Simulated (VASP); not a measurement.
# AgBr: band edges, masses and strain, part 5 of 6

Aim: the gap of AgBr, the masses at its band edges and their response to strain. The start is a computed cell from the Materials Project.

VASP 6.6.1, plane waves and PAW; the level of theory is named at each step.

So far, least gap on mesh and path (eV): step 3 (bands on a dense mesh, LDA) 0.812; step 5 (bands with spin-orbit coupling, LDA, spin-orbit coupling) 0.741; step 8 (bands on the mesh of the strain series, LDA) 0.812; step 10 (bands of the strained cell, strain hydrostatic -0.5 %, LDA) 0.796.

### 11. Strained cell, atoms relaxed, strain hydrostatic 0.5 %

Level of this step: LDA; plane waves and PAW (Ag, Br) (VASP).

The input, INCAR:

```
SYSTEM = AgBr
PREC = Accurate
ENCUT = 400
EDIFF = 1E-06
NELM = 100
ISMEAR = 0
SIGMA = 0.02
LREAL = .FALSE.
ALGO = Normal
GGA = CA
NBANDS = 15
LASPH = .TRUE.
LORBIT = 11
LWAVE = .FALSE.
LCHARG = .FALSE.
KPAR = 4
IBRION = 2
NSW = 30
ISIF = 2
EDIFFG = -0.003
```

The input, POSCAR:

```
AgBr
1.0
    0.0000000000      3.1354954800      3.1354954800
    3.1354954800      0.0000000000      3.1354954800
    3.1354954800      3.1354954800      0.0000000000
Ag Br
1 1
Direct
    0.0000000000      0.0000000000      0.0000000000
    0.7500000000      0.7500000000      0.7500000000
```

The input, KPOINTS:

```
Automatic mesh
0
Gamma
8 8 8
0 0 0
```

Potentials, in the order of the species: Ag and Br (LDA family, release 64).

The run is started by

```sh
$ mpirun -np 4 vasp_std
```

The log of the run:

```text
[... set-up lines as in an earlier step ...]
 entering main loop
       N       E                     dE             d eps       ncg     rms          rms(c)
DAV:   1     0.805621252556E+02    0.80562E+02   -0.69743E+03   910   0.825E+02
DAV:   2    -0.315191400606E+01   -0.83714E+02   -0.78311E+02  1038   0.190E+02
DAV:   3    -0.634659348243E+01   -0.31947E+01   -0.31870E+01  1052   0.392E+01
DAV:   4    -0.636848385257E+01   -0.21890E-01   -0.21889E-01  1136   0.353E+00
[...]
DAV:  10    -0.625831410739E+01   -0.92056E-05   -0.19989E-05  1094   0.529E-02    0.143E-02
DAV:  11    -0.625831718252E+01   -0.30751E-05   -0.41372E-06  1003   0.141E-02    0.356E-03
DAV:  12    -0.625831698493E+01    0.19759E-06   -0.52968E-07   666   0.824E-03
   1 F= -.62583170E+01 E0= -.62583170E+01  d E =-.625832E+01
[...]
reached required accuracy - stopping structural energy minimisation
```

Wall time 12 s (4 MPI ranks of AMD EPYC 7R43, shared host); peak memory 0.49 GiB.

Parts of OUTCAR (step 11):

```text
  Total       -1.5403577     -1.5403577     -1.5403577      0.0000000      0.0000000     -0.0000000
  in kB      -40.0298188    -40.0298188    -40.0298188      0.0000000      0.0000000     -0.0000000
  external PRESSURE =     -40.0298188 kB  Pullay stress =       0.0000000 kB

 POSITION                                       TOTAL-FORCE (eV/Angst)
 -----------------------------------------------------------------------------------
      0.00000      0.00000      0.00000         0.000000      0.000000      0.000000
      4.70324      4.70324      4.70324        -0.000000     -0.000000     -0.000000
 -----------------------------------------------------------------------------------
    total drift:                               -0.000000     -0.000000     -0.000000

  FREE ENERGIE OF THE ION-ELECTRON SYSTEM (eV)
  ---------------------------------------------------
  free  energy   TOTEN  =        -6.2583169849 eV

  energy  without entropy=       -6.2583169849  energy(sigma->0) =       -6.25831698

[... 2 parts as in an earlier step ...]

[... 2 further parts left out ...]
[key lines of the parts left out:]
E-fermi :   1.2181
```

The forces vanish from the start, and no atom moves.

### 12. Bands of the strained cell, strain hydrostatic 0.5 %

Changes to INCAR since step 11:

```diff
@@ -10,3 +10,3 @@
 GGA = CA
-NBANDS = 15
+NBANDS = 21
 LASPH = .TRUE.
@@ -16,5 +16,2 @@
 KPAR = 4
-IBRION = 2
-NSW = 30
 ISIF = 2
-EDIFFG = -0.003
```

POSCAR is that of step 11.

KPOINTS is that of step 11.

The input, KPOINTS_OPT:

```
Line mode
16
Line-mode
Reciprocal
  0.00000000   0.00000000   0.00000000 GAMMA
  0.50000000   0.00000000   0.50000000 X

  0.50000000   0.00000000   0.50000000 X
  0.50000000   0.25000000   0.75000000 W

  0.50000000   0.25000000   0.75000000 W
  0.37500000   0.37500000   0.75000000 K

  0.37500000   0.37500000   0.75000000 K
  0.00000000   0.00000000   0.00000000 GAMMA

  0.00000000   0.00000000   0.00000000 GAMMA
  0.50000000   0.50000000   0.50000000 L

  0.50000000   0.50000000   0.50000000 L
  0.62500000   0.25000000   0.62500000 U

  0.62500000   0.25000000   0.62500000 U
  0.50000000   0.25000000   0.75000000 W

  0.50000000   0.25000000   0.75000000 W
  0.50000000   0.50000000   0.50000000 L

  0.50000000   0.50000000   0.50000000 L
  0.37500000   0.37500000   0.75000000 K

  0.62500000   0.25000000   0.62500000 U
  0.50000000   0.00000000   0.50000000 X
```

The run is started by

```sh
$ mpirun -np 4 vasp_std
```

The log of the run:

```text
[... set-up lines as in an earlier step ...]
 entering main loop
       N       E                     dE             d eps       ncg     rms          rms(c)
DAV:   1     0.824636164434E+02    0.82464E+02   -0.66401E+03  1290   0.587E+02
DAV:   2    -0.295776619097E+01   -0.85421E+02   -0.78981E+02  1386   0.156E+02
DAV:   3    -0.634502001160E+01   -0.33873E+01   -0.33648E+01  1468   0.311E+01
DAV:   4    -0.636845434671E+01   -0.23434E-01   -0.23431E-01  1373   0.280E+00
[...]
DAV:  10    -0.625831354916E+01   -0.57454E-05   -0.10573E-05  1406   0.358E-02    0.151E-02
DAV:  11    -0.625831713386E+01   -0.35847E-05   -0.47502E-06  1393   0.114E-02    0.399E-03
DAV:  12    -0.625831699011E+01    0.14375E-06   -0.20327E-07   860   0.373E-03
   1 F= -.62583170E+01 E0= -.62583170E+01  d E =-.298894E-27
 Start KPOINTS_OPT (optional k-point list driver)
k-point batch [1-29\160]
       N       E                     dE             ncg
DAV:   1     0.120920798844E+04   -0.97963E+04     1258
DAV:   2    -0.131691996523E+04   -0.25261E+04     1391
DAV:   3    -0.141688273482E+04   -0.99963E+02     1464
DAV:   4    -0.141761931121E+04   -0.73658E+00     1416
DAV:   5    -0.141762939805E+04   -0.10087E-01     1487
DAV:   6    -0.141762961815E+04   -0.22011E-03     1400
DAV:   7    -0.141762962382E+04   -0.56685E-05     1495
DAV:   8    -0.141762962394E+04   -0.12237E-06     1043
[...]
k-point batch [146-160\160]
       N       E                     dE             ncg
DAV:   1     0.765387630535E+04   -0.74600E+04      638
DAV:   2     0.636413262951E+04   -0.12897E+04      720
DAV:   3     0.631443243380E+04   -0.49700E+02      750
DAV:   4     0.631406280586E+04   -0.36963E+00      735
DAV:   5     0.631405756310E+04   -0.52428E-02      755
DAV:   6     0.631405744438E+04   -0.11872E-03      740
DAV:   7     0.631405744131E+04   -0.30681E-05      776
DAV:   8     0.631405744124E+04   -0.67805E-07      520
```

It took 57 s on 4 MPI ranks; peak memory 0.56 GiB.

Parts of OUTCAR (step 12):

```text
  Total       -1.5403968     -1.5403968     -1.5403968      0.0000000      0.0000000      0.0000000
  in kB      -40.0308362    -40.0308362    -40.0308362      0.0000000      0.0000000      0.0000000
  external PRESSURE =     -40.0308362 kB  Pullay stress =       0.0000000 kB

 POSITION                                       TOTAL-FORCE (eV/Angst)
 -----------------------------------------------------------------------------------
      0.00000      0.00000      0.00000        -0.000000     -0.000000     -0.000000
      4.70324      4.70324      4.70324         0.000000      0.000000      0.000000
 -----------------------------------------------------------------------------------
    total drift:                               -0.000000     -0.000000     -0.000000

  FREE ENERGIE OF THE ION-ELECTRON SYSTEM (eV)
  ---------------------------------------------------
  free  energy   TOTEN  =        -6.2583169901 eV

  energy  without entropy=       -6.2583169901  energy(sigma->0) =       -6.25831699

[... 2 parts as in an earlier step ...]

[... 1 further part left out ...]
[key lines of the parts left out:]
E-fermi :   1.2189
```

The run ends at a pressure of -4.00 GPa.

### 13. Strained cell, atoms relaxed, strain along x -0.5 %

Changes to INCAR since step 12:

```diff
@@ -10,3 +10,3 @@
 GGA = CA
-NBANDS = 21
+NBANDS = 15
 LASPH = .TRUE.
@@ -16,2 +16,5 @@
 KPAR = 4
+IBRION = 2
+NSW = 30
 ISIF = 2
+EDIFFG = -0.003
```

The input, POSCAR:

```
AgBr
1.0
    0.0000000000      3.1198960000      3.1198960000
    3.1042965200      0.0000000000      3.1198960000
    3.1042965200      3.1198960000      0.0000000000
Ag Br
1 1
Direct
    0.0000000000      0.0000000000      0.0000000000
    0.7500000000      0.7500000000      0.7500000000
```

KPOINTS is that of step 12.

The run is started by

```sh
$ mpirun -np 4 vasp_std
```

The log of the run:

```text
[... set-up lines as in an earlier step ...]
 entering main loop
       N       E                     dE             d eps       ncg     rms          rms(c)
DAV:   1     0.807829422806E+02    0.80783E+02   -0.69883E+03  1850   0.822E+02
DAV:   2    -0.316088274645E+01   -0.83944E+02   -0.78955E+02  2127   0.194E+02
DAV:   3    -0.637391237084E+01   -0.32130E+01   -0.32044E+01  2092   0.394E+01
DAV:   4    -0.639562152394E+01   -0.21709E-01   -0.21708E-01  2281   0.356E+00
[...]
DAV:  10    -0.628567197102E+01   -0.79917E-05   -0.16959E-05  2281   0.496E-02    0.142E-02
DAV:  11    -0.628567493995E+01   -0.29689E-05   -0.41311E-06  2071   0.141E-02    0.381E-03
DAV:  12    -0.628567470766E+01    0.23229E-06   -0.50069E-07  1417   0.819E-03
   1 F= -.62856747E+01 E0= -.62856747E+01  d E =-.628567E+01
[...]
reached required accuracy - stopping structural energy minimisation
```

It took 30 s on 4 MPI ranks; peak memory 0.53 GiB.

From OUTCAR (step 13):

```text
  Total       -1.3148650     -1.3310777     -1.3310777      0.0000000      0.0000000      0.0000000
  in kB      -34.8592716    -35.2890994    -35.2890994      0.0000000      0.0000000      0.0000000
  external PRESSURE =     -35.1458234 kB  Pullay stress =       0.0000000 kB

 POSITION                                       TOTAL-FORCE (eV/Angst)
 -----------------------------------------------------------------------------------
      0.00000      0.00000      0.00000         0.000000      0.000000      0.000000
      4.65644      4.67984      4.67984        -0.000000     -0.000000     -0.000000
 -----------------------------------------------------------------------------------
    total drift:                                0.000000     -0.000000     -0.000000

  FREE ENERGIE OF THE ION-ELECTRON SYSTEM (eV)
  ---------------------------------------------------
  free  energy   TOTEN  =        -6.2856747077 eV

  energy  without entropy=       -6.2856747077  energy(sigma->0) =       -6.28567471

[... 1 part as in an earlier step ...]

[... 3 further parts left out ...]
[key lines of the parts left out:]
E-fermi :   1.4103
```

The run keeps the 8 symmetry operations of its start, so it cannot find a distortion of lower symmetry.

The forces vanish from the start, and no atom moves.

### 14. Bands of the strained cell, strain along x -0.5 %

Changes to INCAR since step 13:

```diff
@@ -10,3 +10,3 @@
 GGA = CA
-NBANDS = 15
+NBANDS = 21
 LASPH = .TRUE.
@@ -16,5 +16,2 @@
 KPAR = 4
-IBRION = 2
-NSW = 30
 ISIF = 2
-EDIFFG = -0.003
```

POSCAR is that of step 13.

KPOINTS is that of step 13.

The input, KPOINTS_OPT:

```
Line mode
16
Line-mode
Reciprocal
  0.00000000   0.00000000   0.00000000 GAMMA
  0.50000000   0.00000000   0.50000000 X

  0.50000000   0.00000000   0.50000000 X
  0.75251888   0.25251888   0.50000000 Y

  0.75251888   0.25251888   0.50000000 Y
  0.75251888   0.37625944   0.37625944 S

  0.75251888   0.37625944   0.37625944 S
  0.00000000   0.00000000   0.00000000 GAMMA

  0.00000000   0.00000000   0.00000000 GAMMA
  0.00000000  -0.50000000  -0.50000000 Z

  0.00000000  -0.50000000  -0.50000000 Z
  0.24748112  -0.37625944  -0.37625944 S1

  0.24748112  -0.37625944  -0.37625944 S1
  0.50000000   0.00000000   0.00000000 N

  0.50000000   0.00000000   0.00000000 N
  0.50000000  -0.25000000   0.25000000 P

  0.50000000  -0.25000000   0.25000000 P
  0.24748112  -0.50000000  -0.25251888 Y1

  0.24748112  -0.50000000  -0.25251888 Y1
  0.00000000  -0.50000000  -0.50000000 Z

  0.50000000   0.00000000   0.50000000 X
  0.50000000  -0.25000000   0.25000000 P
```

The run is started by

```sh
$ mpirun -np 4 vasp_std
```

The log of the run:

```text
[... set-up lines as in an earlier step ...]
 entering main loop
       N       E                     dE             d eps       ncg     rms          rms(c)
DAV:   1     0.857974139246E+02    0.85797E+02   -0.65811E+03  2534   0.589E+02
DAV:   2    -0.273520482686E+01   -0.88533E+02   -0.82012E+02  2864   0.158E+02
DAV:   3    -0.637012101046E+01   -0.36349E+01   -0.36119E+01  2997   0.321E+01
DAV:   4    -0.639554525009E+01   -0.25424E-01   -0.25422E-01  2794   0.293E+00
[...]
DAV:  10    -0.628567148789E+01   -0.50558E-05   -0.92433E-06  2911   0.337E-02    0.146E-02
DAV:  11    -0.628567486240E+01   -0.33745E-05   -0.44382E-06  2844   0.110E-02    0.414E-03
DAV:  12    -0.628567471859E+01    0.14381E-06   -0.17106E-07  1745   0.355E-03
   1 F= -.62856747E+01 E0= -.62856747E+01  d E =-.126549E-39
 Start KPOINTS_OPT (optional k-point list driver)
k-point batch [1-59\176]
       N       E                     dE             ncg
DAV:   1     0.256181068711E+04   -0.22876E+05     2566
DAV:   2    -0.259190956725E+04   -0.51537E+04     2866
DAV:   3    -0.279854363006E+04   -0.20663E+03     2974
DAV:   4    -0.280009670801E+04   -0.15531E+01     2859
DAV:   5    -0.280011781565E+04   -0.21108E-01     3059
DAV:   6    -0.280011828340E+04   -0.46775E-03     2939
DAV:   7    -0.280011829552E+04   -0.12122E-04     2958
DAV:   8    -0.280011829584E+04   -0.32220E-06     2071
[...]
k-point batch [119-176\176]
       N       E                     dE             ncg
DAV:   1     0.287667316828E+04   -0.27581E+05     2516
DAV:   2    -0.215180987431E+04   -0.50285E+04     2795
DAV:   3    -0.234444861781E+04   -0.19264E+03     2954
DAV:   4    -0.234589628787E+04   -0.14477E+01     2776
DAV:   5    -0.234591604908E+04   -0.19761E-01     2956
DAV:   6    -0.234591649507E+04   -0.44599E-03     2832
DAV:   7    -0.234591650675E+04   -0.11684E-04     2948
DAV:   8    -0.234591650706E+04   -0.30955E-06     2175
```

Wall time 1.8 min (4 MPI ranks); peak memory 0.69 GiB.

From OUTCAR (step 14):

```text
  Total       -1.3149712     -1.3311943     -1.3311943      0.0000000      0.0000000      0.0000000
  in kB      -34.8620879    -35.2921903    -35.2921903      0.0000000      0.0000000      0.0000000
  external PRESSURE =     -35.1488228 kB  Pullay stress =       0.0000000 kB

 POSITION                                       TOTAL-FORCE (eV/Angst)
 -----------------------------------------------------------------------------------
      0.00000      0.00000      0.00000        -0.000000     -0.000000     -0.000000
      4.65644      4.67984      4.67984         0.000000      0.000000      0.000000
 -----------------------------------------------------------------------------------
    total drift:                                0.000000     -0.000000     -0.000000

  FREE ENERGIE OF THE ION-ELECTRON SYSTEM (eV)
  ---------------------------------------------------
  free  energy   TOTEN  =        -6.2856747186 eV

  energy  without entropy=       -6.2856747186  energy(sigma->0) =       -6.28567472

[... 1 part as in an earlier step ...]

[... 2 further parts left out ...]
[key lines of the parts left out:]
E-fermi :   1.4541
```

The run ends at a pressure of -3.51 GPa.

### 15. Strained cell, atoms relaxed, strain along x 0.5 %

Changes to INCAR since step 14:

```diff
@@ -10,3 +10,3 @@
 GGA = CA
-NBANDS = 21
+NBANDS = 15
 LASPH = .TRUE.
@@ -16,2 +16,5 @@
 KPAR = 4
+IBRION = 2
+NSW = 30
 ISIF = 2
+EDIFFG = -0.003
```

The input, POSCAR:

```
AgBr
1.0
    0.0000000000      3.1198960000      3.1198960000
    3.1354954800      0.0000000000      3.1198960000
    3.1354954800      3.1198960000      0.0000000000
Ag Br
1 1
Direct
    0.0000000000      0.0000000000      0.0000000000
    0.7500000000      0.7500000000      0.7500000000
```

KPOINTS is that of step 14.

The run is started by

```sh
$ mpirun -np 4 vasp_std
```

The log of the run:

```text
[... set-up lines as in an earlier step ...]
 entering main loop
       N       E                     dE             d eps       ncg     rms          rms(c)
DAV:   1     0.811445736653E+02    0.81145E+02   -0.69428E+03  1858   0.823E+02
DAV:   2    -0.314783540683E+01   -0.84292E+02   -0.79532E+02  2134   0.192E+02
DAV:   3    -0.636007435104E+01   -0.32122E+01   -0.32039E+01  2169   0.396E+01
DAV:   4    -0.638250346682E+01   -0.22429E-01   -0.22428E-01  2288   0.357E+00
[...]
DAV:  10    -0.627250712085E+01   -0.85860E-05   -0.18327E-05  2281   0.510E-02    0.142E-02
DAV:  11    -0.627251014455E+01   -0.30237E-05   -0.41252E-06  2106   0.141E-02    0.368E-03
DAV:  12    -0.627250992869E+01    0.21586E-06   -0.51287E-07  1431   0.815E-03
   1 F= -.62725099E+01 E0= -.62725099E+01  d E =-.627251E+01
[...]
reached required accuracy - stopping structural energy minimisation
```

Wall time 28 s (4 MPI ranks); peak memory 0.56 GiB; 1.7 min of CPU time.

Parts of OUTCAR (step 15):

```text
  Total       -1.4466547     -1.4293853     -1.4293853     -0.0000000      0.0000000      0.0000000
  in kB      -37.9716134    -37.5183292    -37.5183292     -0.0000000      0.0000000      0.0000000
  external PRESSURE =     -37.6694239 kB  Pullay stress =       0.0000000 kB

 POSITION                                       TOTAL-FORCE (eV/Angst)
 -----------------------------------------------------------------------------------
      0.00000      0.00000      0.00000        -0.000000     -0.000000     -0.000000
      4.70324      4.67984      4.67984         0.000000      0.000000      0.000000
 -----------------------------------------------------------------------------------
    total drift:                               -0.000000     -0.000000     -0.000000

  FREE ENERGIE OF THE ION-ELECTRON SYSTEM (eV)
  ---------------------------------------------------
  free  energy   TOTEN  =        -6.2725099287 eV

  energy  without entropy=       -6.2725099287  energy(sigma->0) =       -6.27250993

[... 2 parts as in an earlier step ...]

[... 2 further parts left out ...]
[key lines of the parts left out:]
E-fermi :   1.3220
```

The forces vanish from the start, and no atom moves.

(Continued in part 6 of 6.)

[Lines on the potential files, build, host, timing and source positions are cut from VASP's logs without a mark.]

[Logs are printed without paths, hosts, clocks, repeated set-up lines and the standing remarks that a program may print on its own settings, such as how far it seeks lower states.]

[Hosts, paths, dates, database ids (printed as entryN), source tags and the programs' standing remarks are cut or masked in the printed files.]

[In band tables of VASP the shares of atoms and orbitals are scaled to a sum of 1 inside the atoms' spheres.]
